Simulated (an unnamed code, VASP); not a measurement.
# Li2S: VASP beside the unnamed code, part 2 of 2

Wanted: the spread between two codes on one cell, functional and k mesh.  The cell comes out of the VASP series on this material, whose earlier steps may have relaxed, scaled or displaced it; both programs get it as it stands.

VASP 6.6.1 and the unnamed code.

So far. Step 4 (Comparison): The walks stopped with 0.02 GPa left in the unnamed code and -0.06 GPa in VASP; each walk ends within a tolerance, so the volume difference is uncertain by about these residues over the bulk modulus, most in soft cells.

## (5) the unnamed code: relaxation of cell and atoms, PBEsol with D3(BJ)

Level of this step: the unnamed code beside VASP: Kohn-Sham DFT, plane waves, PBEsol with D3(BJ) (unnamed code).

The relaxed volume is the usual yardstick between codes: its relative difference is about their pressure difference at one cell divided by the bulk modulus. The cell compared in this pair holds 42.63 Å³, against 45.15 Å³ for the pair before.

The cell comes out of the VASP series on this material, whose earlier steps may have relaxed, scaled or displaced it; both programs get it as it stands.

File input.yaml:

```yaml
crystal:
  lattice:
    - [0.0, 2.7726404039, 2.7726404039]
    - [2.7726404039, 0.0, 2.7726404039]
    - [2.7726404039, 2.7726404039, 0.0]
  atoms:
    - { symbol: S, position: [0.0, 0.0, 0.0] }
    - { symbol: Li, position: [0.75, 0.75, 0.75] }
    - { symbol: Li, position: [0.25, 0.25, 0.25] }
hamiltonian:
  xc: pbesol
  pseudopotentials: { kind: paw }
  dispersion: d3bj
kpoints:
  mp_grid: { grid: [6, 6, 6] }
scf:
  occupations: { method: gaussian, width: 0.03 }
relax:
  f_tol: 0.01
  max_steps: 60
  cell: { stress_tol: 0.05 }
output:
  forces: true
  stress: true
```

Command:

```bash
dft run input.yaml --threads 4 --pin off --max-ram 9216MiB --backend cpu --events-out ev --progress --plain --runs-dir out
```

Numbers of over 12 decimals in the logs are rounded to 6 here.

Output:

```text
[...]
Crystal: 3 atoms, lattice volume = 42.630 Å³
Basis set: ecut = 420 eV, 869 PW (Γ), exchange–correlation on 54×54×54 points (8 copies of the dense FFT grid, shifted against one another)
Bands: 10, of which v1, the nominal top of the filled ones, is band 6 counted from 1 (5 counted from 0)
Symmetry: 48 space group operations
[...]
k-points: 16 of 216
[...]
-0.000000       0.000000       0.008223
  P = ⅓ Tr σ = 0.0082 GPa (0.082 kbar)
--- Relaxed structure (1 steps of the walk, 1 accepted, 1 SCFs on fresh bases) ---
[...]
cell:  # Å, volume = 42.6295 Å³
    - [0.0, 2.7726404039, 2.7726404039]
    - [2.7726404039, 0.0, 2.7726404039]
    - [2.7726404039, 2.7726404039, 0.0]
  atoms:
    - { symbol: S, position: [0.0, 0.0, 0.0] }
    - { symbol: Li, position: [0.75, 0.75, 0.75] }
    - { symbol: Li, position: [0.25, 0.25, 0.25] }
[key lines of the parts left out:]
SCF converged after 5 iterations
Free energy (F): -1295.671556 eV
Fermi energy:    4.458562 eV
```

The job ended after 0.57 s (4 threads of Arm Neoverse V1, shared host; peak memory 0.29 GiB; 1.5 s of CPU time).

## (6) VASP: relaxation of cell and atoms, PBEsol with D3(BJ)

The same cell, functional, mesh and smearing now go to VASP, with its own data sets and cutoff.

File INCAR:

```
SYSTEM = Li2S
PREC = Accurate
ENCUT = 650
EDIFF = 1E-06
NELM = 100
ISMEAR = 0
SIGMA = 0.03
LREAL = .FALSE.
ALGO = Normal
GGA = PS
IVDW = 12
NBANDS = 12
LORBIT = 11
LWAVE = .FALSE.
LCHARG = .FALSE.
KPAR = 4
IBRION = 2
NSW = 50
ISIF = 3
EDIFFG = -0.006
```

File POSCAR:

```
Li2S
1.0
    0.0000000000      2.7726404039      2.7726404039
    2.7726404039      0.0000000000      2.7726404039
    2.7726404039      2.7726404039      0.0000000000
S Li
1 2
Direct
    0.0000000000      0.0000000000      0.0000000000
    0.7500000000      0.7500000000      0.7500000000
    0.2500000000      0.2500000000      0.2500000000
```

File KPOINTS:

```
Automatic mesh
0
Gamma
6 6 6
0 0 0
```

The projector-augmented-wave data sets are S and Li_sv (PBE family, release 64).

Command:

```bash
mpirun -np 4 vasp_std
```

Output:

```text
[banner, memory and clock lines left out]
running    4 mpi-ranks, on    1 nodes
[...]
[... a notice as in an earlier step ...]

 LDA part: xc-table for (Slater+PW92), standard interpolation
 POSCAR, INCAR and KPOINTS ok, starting setup
[...]
entering main loop
       N       E                     dE             d eps       ncg     rms          rms(c)
DAV:   1     0.521541907085E+02    0.52154E+02   -0.62212E+03   384   0.114E+03
DAV:   2    -0.608171899789E+01   -0.58236E+02   -0.56419E+02   496   0.230E+02
DAV:   3    -0.124042290767E+02   -0.63225E+01   -0.62885E+01   696   0.532E+01
DAV:   4    -0.126386711396E+02   -0.23444E+00   -0.23418E+00   548   0.114E+01
[...]
DAV:  10    -0.123533264160E+02   -0.62668E-04   -0.64738E-04   424   0.146E-01    0.153E-01
DAV:  11    -0.123533230943E+02    0.33216E-05   -0.39465E-05   568   0.507E-02    0.637E-02
DAV:  12    -0.123533232802E+02   -0.18588E-06   -0.15210E-06   464   0.103E-02
   1 F= -.13084903E+02 E0= -.13084903E+02  d E =-.130849E+02
[...]
N       E                     dE             d eps       ncg     rms          rms(c)
DAV:   1    -0.123526583270E+02    0.66477E-03   -0.47531E-04   408   0.150E-01    0.351E-02
DAV:   2    -0.123526339596E+02    0.24367E-04   -0.81622E-05   536   0.571E-02    0.167E-02
DAV:   3    -0.123526300253E+02    0.39344E-05   -0.12403E-05   440   0.201E-02    0.115E-02
DAV:   4    -0.123526300269E+02   -0.16507E-08   -0.43244E-07   232   0.533E-03
   2 F= -.13084906E+02 E0= -.13084906E+02  d E =-.329765E-05
 trial-energy change:   -0.000003  1 .order   -0.000010   -0.000019   -0.000001
 step:   1.0676(harm=  1.0676)  dis= 0.00000  next Energy=   -13.084913 (dE=-0.991E-05)
 reached required accuracy - stopping structural energy minimisation
```

OUTCAR, selected parts (step 6):

```text
 Edisp (eV)   -0.73158

 Edisp (eV)   -0.73228

  Total      -0.00124    -0.00124    -0.00124    -0.00000     0.00000     0.00000
  in kB      -0.04672    -0.04672    -0.04672    -0.00000     0.00000     0.00000
  external pressure =       -0.05 kB  Pullay stress =        0.00 kB

 POSITION                                       TOTAL-FORCE (eV/Angst)
 -----------------------------------------------------------------------------------
     -0.00000      2.77177      2.77177        -0.000000      0.000000     -0.000000
      4.15765      4.15765      4.15765         0.000000      0.000000      0.000000
      1.38588      1.38588      1.38588        -0.000000     -0.000000     -0.000000
 -----------------------------------------------------------------------------------
    total drift:                               -0.000000     -0.000000      0.000000

  FREE ENERGIE OF THE ION-ELECTRON SYSTEM (eV)
  ---------------------------------------------------
  free  energy   TOTEN  =       -13.0849059958 eV

  energy  without entropy=      -13.0849059958  energy(sigma->0) =      -13.08490600

[... 2 parts as in an earlier step ...]

[... 2 further parts left out ...]
[key lines of the parts left out:]
E-fermi :   2.1059
```

## (7) Comparison

Compared:

| quantity | unnamed code | VASP | difference |
| --- | --- | --- | --- |
| volume (Å³) | 42.63 | 42.59 | +0.09 % |
| edge a after relaxation, in the typed setting (Å) | 3.921 | 3.920 | +0.03 % |

The walks stopped with 0.01 GPa left in the unnamed code and 0.00 GPa in VASP; each walk ends within a tolerance, so the volume difference is uncertain by about these residues over the bulk modulus, most in soft cells.

## (8) What came out

| Quantity | Value |
| --- | --- |
| difference in volume (relaxation of cell and atoms, PBEsol) | 0.085 % |
| difference in volume (relaxation of cell and atoms, PBEsol with D3(BJ)) | 0.095 % |

What this shows: The difference in volume is 0.095 % (relaxation of cell and atoms, PBEsol with D3(BJ)), within the 1.2 % picked in this series as the mark of a large difference, as far as the stopping tolerances let one tell. Differences of this kind measure data sets and numerical settings, not the functional's error against experiment.

[Lines on the potential files, build, host, timing and source positions are cut from VASP's logs without a mark.]

[Logs are printed without paths, hosts, clocks, repeated set-up lines and the standing remarks that a program may print on its own settings, such as how far it seeks lower states.]

[Hosts, paths, dates, database ids (printed as entryN), source tags and the programs' standing remarks are cut or masked in the printed files.]
